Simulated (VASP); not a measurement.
# B2Ru (Pmmn) in VASP: a series of runs

B2Ru is run at these levels: r2SCAN; tasks: single point.

All numbers are computed with VASP 6.6.1; they aren't measurements. Logs are shortened: lines on timing, memory, paths and dates and some standing lists are left out, and cuts for length are marked.

### Step 1. The cell of the first run

The structure is orthorhombic, space group Pmmn (No. 59). The conventional cell has a = 2.720 Å, b = 4.453 Å, c = 3.907 Å, α = 90.00°, β = 90.00°, γ = 90.00°. B (site symmetry m) has 3 B at 1.73 to 1.79 Å and 4 Ru at 2.10 to 2.17 Å within 2.3 Å. Ru (site symmetry mm2) has 8 B at 2.10 to 2.17 Å and 6 Ru at 2.72 to 2.85 Å within 2.9 Å.

### Step 2. Single point, r2SCAN (7.89 Å³/atom)

Contents of POSCAR:

```
B2Ru
1.0
    2.7201798072      0.0000000000      0.0000000000
    0.0000000000      4.4531219906      0.0000000000
    0.0000000000      0.0000000000      3.9071959698
B Ru
4 2
Direct
    0.0000000000      0.8056000897      0.3643499631
    0.0000000000      0.1943999103      0.3643499631
    0.5000000000      0.3056000897      0.6356500369
    0.5000000000      0.6943999103      0.6356500369
    0.0000000000      0.0000000000      0.8540639141
    0.5000000000      0.5000000000      0.1459360859
```

Contents of INCAR.step1:

```
  PREC = Accurate
  ENCUT = 520
  ISMEAR = 0
  SIGMA = 0.1
  LREAL = False
  LASPH = True
  NELM = 100
  NBANDS = 29
  GGA = PE
  ALGO = Normal
  EDIFF = 1E-4
  LWAVE = True
  LCHARG = False
```

Contents of INCAR.step2:

```
  PREC = Accurate
  ENCUT = 520
  EDIFF = 1E-7
  ISMEAR = 0
  SIGMA = 0.1
  LREAL = False
  LASPH = True
  NELM = 100
  ALGO = Normal
  ISIF = 2
  LWAVE = False
  LCHARG = False
  METAGGA = R2SCAN
  LMIXTAU = True
  NBANDS = 29
  ISTART = 1
```

Contents of KPOINTS:

```
Automatic mesh
0
Gamma
  12 8 10
```

Potentials or basis: VASP PAW PBE potentials, release 64 (B, Ru_pv).

The run is started by

```sh
$ cat potpaw_PBE.64/B/POTCAR potpaw_PBE.64/Ru_pv/POTCAR > POTCAR
$ cp INCAR.step1 INCAR
$ mpirun -np 1 vasp_std > vasp.out
$ cp INCAR.step2 INCAR
$ mpirun -np 1 vasp_std > vasp.out
```

OUTCAR:

```text
PREC = Accurate
   ENCUT = 520
   EDIFF = 1E-7
   ISMEAR = 0
   LREAL = False
   LASPH = True
   NELM = 100
   ISIF = 2
   METAGGA = R2SCAN
   ISTART = 1

 ion  position               nearest neighbor table
   1  0.000  0.806  0.364-   2 1.73   4 1.79   4 1.79   5 2.10   6 2.10   6 2.10   5 2.17
   2  0.000  0.194  0.364-   1 1.73   3 1.79   3 1.79   5 2.10   6 2.10   6 2.10   5 2.17
   3  0.500  0.306  0.636-   4 1.73   2 1.79   2 1.79   6 2.10   5 2.10   5 2.10   6 2.17
   4  0.500  0.694  0.636-   3 1.73   1 1.79   1 1.79   6 2.10   5 2.10   5 2.10   6 2.17
   5  0.000  0.000  0.854-   1 2.10   2 2.10   3 2.10   4 2.10   3 2.10   4 2.10   1 2.17   2 2.17
                             6 2.85   6 2.85   6 2.85   6 2.85
   6  0.500  0.500  0.146-   3 2.10   4 2.10   1 2.10   2 2.10   1 2.10   2 2.10   3 2.17   4 2.17
                             5 2.85   5 2.85   5 2.85   5 2.85

  LATTYP: Found a simple orthorhombic cell.
 ALAT       =     2.7201798072
 B/A-ratio  =     1.4363741542
 C/A-ratio  =     1.6370689830

  Lattice vectors:

 A1 = (  -2.7201798072,   0.0000000000,   0.0000000000)
 A2 = (   0.0000000000,   0.0000000000,   3.9071959698)
 A3 = (   0.0000000000,   4.4531219906,   0.0000000000)

Analysis of symmetry for initial positions (statically):
=====================================================================
 Subroutine PRICEL returns:
 Original cell was already a primitive cell.

 Routine SETGRP: Setting up the symmetry group for a
 simple orthorhombic supercell.

 Subroutine GETGRP returns: Found  8 space group operations
 (whereof  4 operations were pure point group operations)
 out of a pool of  8 trial point group operations.

The static configuration has the point symmetry C_2v.
 The point group associated with its full space group is D_2h.

Analysis of symmetry for dynamics (positions and initial velocities):
=====================================================================
 Subroutine PRICEL returns:
 Original cell was already a primitive cell.

 Routine SETGRP: Setting up the symmetry group for a
 simple orthorhombic supercell.

 Subroutine GETGRP returns: Found  8 space group operations
 (whereof  4 operations were pure point group operations)
 out of a pool of  8 trial point group operations.

The dynamic configuration has the point symmetry C_2v.
 The point group associated with its full space group is D_2h.

 Subroutine INISYM returns: Found  8 space group operations
 (whereof  4 operations are pure point group operations),
 and found     1 'primitive' translations

[... 104 lines left out ...]
   EDIFFG = 0.1E-05   stopping-criterion for IOM
   NSW    =      0    number of steps for IOM
   IBRION =     -1    ionic relax: 0-MD 1-quasi-New 2-CG
   NFREE  =      0    steps in history (QN), initial steepest desc. (CG)
   ISIF   =      2    stress and relaxation
   ISYM   =      2    0-nonsym 1-usesym 2-fastsym
   POTIM  = 0.5000    time-step for ionic-motion
   TEBEG  =    0.0;   TEEND  =   0.0 temperature during run
   PSTRESS=    0.0 pullay stress
   NELECT =      40.0000    total number of electrons
   NUPDOWN=      -1.0000    fix difference up-down
   EMIN   =  10.00;   EMAX   =-10.00  energy-range for DOS
   EFERMI =   0.00;   METHOD = LEGACY
   ISMEAR =     0;   SIGMA  =   0.10  broadening in eV -4-tet -1-fermi 0-gaus
   EFERMI_NEDOS =   21; number of points for ismear=-14 and -15
   IALGO  =     38    algorithm
   IMIX   =      4    mixing-type and parameters
     AMIX     =   0.40;   BMIX     =  1.00
     AMIX_MAG =   1.60;   BMIX_MAG =  1.00
  volume/ion in A,a.u.               =       7.89        53.23
  Fermi-wavevector in a.u.,A,eV,Ry     =   1.547815  2.924946 32.595899  2.395731
  Thomas-Fermi vector in A             =   2.652854
   LORBIT       =      0    0 simple, 1 ext, 2 COOP (PROOUT), +10 PAW based schemes
   METAGGA = R2SCAN    functional components
   LHFCALC =     F    Hartree Fock is set to
   AEXX    =    0.0000 exact exchange contribution
   IVDW    =     0    specifies the selected vdW correction
   LEPSILON=     F    determine dielectric tensor
   LRPA    =     F    only Hartree local field effects (RPA)
 non-spin polarized calculation
 Gauss-broadening in eV      SIGMA  =   0.10
  energy-cutoff  :      520.00
  volume of cell :       47.33
 maximum number of plane-waves:      1298
   NGX = 11   NGY = 17   NGZ = 15

 number of electron      40.0000002 magnetization

 Free energy of the ion-electron system (eV)
  ---------------------------------------------------
  ext. energy  EPLUGINS =         0.00000000
  ---------------------------------------------------
  free energy    TOTEN  =       -81.17052772 eV

  energy without entropy =      -81.16384378  energy(sigma->0) =      -81.16718575

 E-fermi :  12.6260     XC(G=0): -14.9606

 val. band max:       12.6193925786   @ k =   0.2500   0.0000   0.3000
 cond. band min:      12.6354211272   @ k =   0.4167   0.1250   0.5000
 fundamental gap:      0.0160285487
 Fermi energy:        12.6260026686

 k-point     1 :       0.0000    0.0000    0.0000
  band No.  band energies     occupation
      1     -33.0787      2.00000
      2     -33.0187      2.00000
      3     -32.9407      2.00000
      4     -32.5086      2.00000
      5     -32.4273      2.00000
      6     -32.3128      2.00000
[... 757 lines left out ...]
     28      20.5422      0.00000
     29      20.7342      0.00000

 [... further k-points ...]

------------------------ aborting loop because EDIFF is reached ----------------------------------------

  FORCE on cell =-STRESS in cart. coord.  units (eV):
  Direction    XX          YY          ZZ          XY          YZ          ZX
  --------------------------------------------------------------------------------------
  -------------------------------------------------------------------------------------
  Total       14.7771311     14.7721802     14.7126577      0.0000000      0.0000000      0.0000000
  in kB      500.2341179    500.0665213    498.0515721      0.0000000      0.0000000      0.0000000
  external PRESSURE =     499.4507371 kB  Pullay stress =       0.0000000 kB

 VOLUME and BASIS-vectors are now :
 -----------------------------------------------------------------------------
  energy-cutoff  :      520.00
  volume of cell :       47.33
      direct lattice vectors                 reciprocal lattice vectors
     2.720179807  0.000000000  0.000000000     0.367622757  0.000000000  0.000000000
     0.000000000  4.453121991  0.000000000     0.000000000  0.224561555  0.000000000
     0.000000000  0.000000000  3.907195970     0.000000000  0.000000000  0.255938020

 POSITION                                       TOTAL-FORCE (eV/Angst)
 -----------------------------------------------------------------------------------
      0.00000      3.58744      1.42359         0.000000      0.012627      0.006050
      0.00000      0.86569      1.42359         0.000000     -0.012627      0.006050
      1.36009      1.36087      2.48361         0.000000      0.012627     -0.006050
      1.36009      3.09225      2.48361        -0.000000     -0.012627     -0.006050
      0.00000      0.00000      3.33700         0.000000      0.000000      0.031953
      1.36009      2.22656      0.57020         0.000000      0.000000     -0.031953
 -----------------------------------------------------------------------------------
    total drift:                               -0.000000     -0.000000      0.000000

  FREE ENERGIE OF THE ION-ELECTRON SYSTEM (eV)
  ---------------------------------------------------
  free  energy   TOTEN  =       -81.1705277158 eV

  energy  without entropy=      -81.1638437804  energy(sigma->0) =      -81.16718575
```

Run time: 7.8 min. Hardware: 1 thread of Intel Xeon 6975P-C (Granite Rapids), shared host; peak memory 0.34 GiB.

Results:

```yaml
Free_energy: -81.1705 eV
Pressure: 49.9 GPa
Largest_force: 0.032 eV/Å
Band_gap_on_the_k_mesh: zero (bands 20 and 21 overlap by 1.90 eV)
```

Forces in eV/Å, atoms in the order of the input:
```
B    0.000  0.013  0.006
B    0.000 -0.013  0.006
B    0.000  0.013 -0.006
B    0.000 -0.013 -0.006
Ru   0.000  0.000  0.032
Ru   0.000  0.000 -0.032
```

Stress tensor (GPa, compression positive):
```
50.02  0.00  0.00
 0.00 50.01  0.00
 0.00  0.00 49.81
```

Levels at points of the mesh, in eV from the Fermi level:
| k point | band 18 | band 19 | band 20 | band 21 | band 22 | band 23 |
| --- | --- | --- | --- | --- | --- | --- |
| (0.00, 0.00, 0.00) | -2.68 | -2.22 | -1.25 | -0.03 | 2.07 | 4.60 |
| (0.50, 0.00, 0.00) | -2.72 | 0.87 | 0.87 | 2.08 | 2.08 | 2.14 |
| (0.00, 0.50, 0.00) | -3.59 | -2.73 | -2.73 | 2.64 | 2.64 | 2.94 |
| (0.50, 0.50, 0.00) | -4.54 | -0.40 | -0.40 | 1.94 | 1.94 | 4.14 |
| (0.00, 0.00, 0.50) | -2.75 | -2.43 | -2.28 | -0.69 | 0.57 | 3.37 |
| (0.50, 0.00, 0.50) | -3.69 | -0.33 | -0.33 | -0.20 | -0.20 | 1.58 |
| (0.00, 0.50, 0.50) | -3.37 | -1.62 | -1.62 | 0.44 | 0.44 | 3.13 |
| (0.50, 0.50, 0.50) | -3.79 | -2.94 | -2.94 | 1.18 | 1.18 | 1.30 |

Caveat: the cell stands under pressure; the PAW data sets were made with another functional, which shifts forces and pressure a little.

### Step 3. Single point, r2SCAN (8.16 Å³/atom)

This run uses another cell than the first one, of 8.16 Å³/atom.

Contents of POSCAR:

```
B2Ru
1.0
    2.7587722308      0.0000000000      0.0000000000
    0.0000000000      4.5018012397      0.0000000000
    0.0000000000      0.0000000000      3.9407960313
B Ru
4 2
Direct
    0.0000000000      0.8051594723      0.3637516569
    0.0000000000      0.1948405277      0.3637516569
    0.5000000000      0.3051594723      0.6362483431
    0.5000000000      0.6948405277      0.6362483431
    0.0000000000      0.0000000000      0.8522755519
    0.5000000000      0.5000000000      0.1477244481
```

Contents of INCAR.step1:

```
SYSTEM = B2Ru
PREC = Accurate
ENCUT = 520
ISMEAR = 0
SIGMA = 0.1
LREAL = .FALSE.
LASPH = .TRUE.
NELM = 100
NBANDS = 29
GGA = PE
ALGO = Normal
EDIFF = 1E-4
LWAVE = .TRUE.
LCHARG = .FALSE.
```

Contents of INCAR.step2:

```
SYSTEM = B2Ru
PREC = Accurate
ENCUT = 520
EDIFF = 1E-6
ISMEAR = 0
SIGMA = 0.1
LREAL = .FALSE.
LASPH = .TRUE.
NELM = 100
ALGO = Normal
ISIF = 2
LWAVE = .FALSE.
LCHARG = .FALSE.
METAGGA = R2SCAN
LMIXTAU = .TRUE.
NBANDS = 29
ISTART = 1
```

Contents of KPOINTS:

```
regular mesh
0
G
  12 8 10
  0 0 0
```

Potentials or basis: VASP PAW PBE potentials, release 64 (B, Ru_pv).

The run is started by

```sh
$ cat potpaw_PBE.64/B/POTCAR potpaw_PBE.64/Ru_pv/POTCAR > POTCAR
$ cp INCAR.step1 INCAR
$ mpirun -np 1 vasp_std > vasp.out
$ cp INCAR.step2 INCAR
$ mpirun -np 1 vasp_std > vasp.out
```

Run time: 6.3 min. Hardware: 1 thread of Intel Xeon 6975P-C (Granite Rapids), shared host; peak memory 0.34 GiB.

It converged, with:

```yaml
Free_energy: -81.5949 eV
Pressure: 34.6 GPa
Largest_force: 0.026 eV/Å
Band_gap_on_the_k_mesh: zero (bands 20 and 21 overlap by 1.78 eV)
```

Forces on the atoms (eV/Å):
```
B    0.000  0.011  0.007
B    0.000 -0.011  0.007
B    0.000  0.011 -0.007
B    0.000 -0.011 -0.007
Ru   0.000  0.000  0.026
Ru   0.000  0.000 -0.026
```

Stress tensor (GPa, compression positive):
```
34.61  0.00  0.00
 0.00 34.62  0.00
 0.00  0.00 34.43
```

Levels at points of the mesh, in eV from the Fermi level:
| k point | band 18 | band 19 | band 20 | band 21 | band 22 | band 23 |
| --- | --- | --- | --- | --- | --- | --- |
| (0.00, 0.00, 0.00) | -2.57 | -2.14 | -1.25 | -0.01 | 2.04 | 4.53 |
| (0.50, 0.00, 0.00) | -2.62 | 0.79 | 0.79 | 2.01 | 2.01 | 2.06 |
| (0.00, 0.50, 0.00) | -3.43 | -2.64 | -2.64 | 2.59 | 2.59 | 2.89 |
| (0.50, 0.50, 0.00) | -4.36 | -0.38 | -0.38 | 1.83 | 1.83 | 4.00 |
| (0.00, 0.00, 0.50) | -2.72 | -2.29 | -2.21 | -0.66 | 0.69 | 3.28 |
| (0.50, 0.00, 0.50) | -3.54 | -0.28 | -0.28 | -0.18 | -0.18 | 1.45 |
| (0.00, 0.50, 0.50) | -3.21 | -1.58 | -1.58 | 0.44 | 0.44 | 3.07 |
| (0.50, 0.50, 0.50) | -3.66 | -2.86 | -2.86 | 1.19 | 1.19 | 1.21 |

Caveat: the cell stands under pressure; the PAW data sets were made with another functional, which shifts forces and pressure a little.
